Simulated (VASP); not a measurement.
Wanted: the native input for a VASP 6.6.1 run.

```
Task                   : single point
Functional             : PBE
Potentials or basis    : VASP PAW PBE potentials, release 64 (Ga_d, Sc_sv)
Cutoff                 : 520 eV
k mesh                 : 3 × 2 × 3
Occupations            : fermi-dirac, width 0.1 eV
Spin                   : no spin polarisation
Dipole correction      : no
Further INCAR settings : ALGO = Fast; EDIFF = 1e-06; NBANDS = 78
```

The structure of Sc4Ga7 (a cell with a defect) lies in POSCAR:

```
Sc4Ga7
1.0
   -2.1021852500      3.3584190000      4.0185251300
    8.4087420000      0.0000000000     -0.0000005200
    2.1021852500      3.3584190000     -4.0185251300
Ga Sc
7 4
Direct
    0.2164162238      0.0463349003      0.8717437110
    0.7758248941      0.3879931478      0.1371683923
    0.3750800567      0.4027542420      0.7311997136
    0.2259373641      0.6168906219      0.8590451827
    0.6248306103      0.5997053274      0.2649591985
    0.7991635701      0.9506129338      0.1346094344
    0.5351012313      1.0235239141      0.4415583219
    0.8102563849      0.2996485001      0.6948017987
    0.2003444603      0.2454258977      0.2992924224
    0.7932812858      0.7529989404      0.7078003244
    0.1888100348      0.7030578987      0.3012390031
```

One way to write it, as run:

INCAR

```
  ALGO = Fast
  EDIFF = 1E-6
  ENCUT = 520
  GGA = PE
  ISIF = 2
  ISMEAR = -1
  LASPH = T
  LCHARG = F
  LREAL = F
  LWAVE = F
  NBANDS = 78
  NELM = 100
  PREC = Accurate
  SIGMA = 0.1
```

KPOINTS

```
k-points
0
Gamma
  3 2 3
```

Potentials or basis: VASP PAW PBE potentials, release 64 (Ga_d, Sc_sv).

Command:

```bash
$ cat potpaw_PBE.64/Ga_d/POTCAR potpaw_PBE.64/Sc_sv/POTCAR > POTCAR
$ mpirun -np 1 vasp_std > vasp.out
```

Results of the run:

```json
{
  "Pressure": "-4.4 GPa",
  "Largest force": "0.211 eV/Å",
  "Band gap on the k mesh": "none (metal or under the smearing width)"
}
```

Caveat: the k mesh is coarse (spacing up to 0.42 Å⁻¹), so the values aren't converged.

It took 3 min on 1 thread of Intel(R) Xeon(R) 6975P-C (Granite Rapids), with other jobs on the host, peak memory 0.4 GiB.
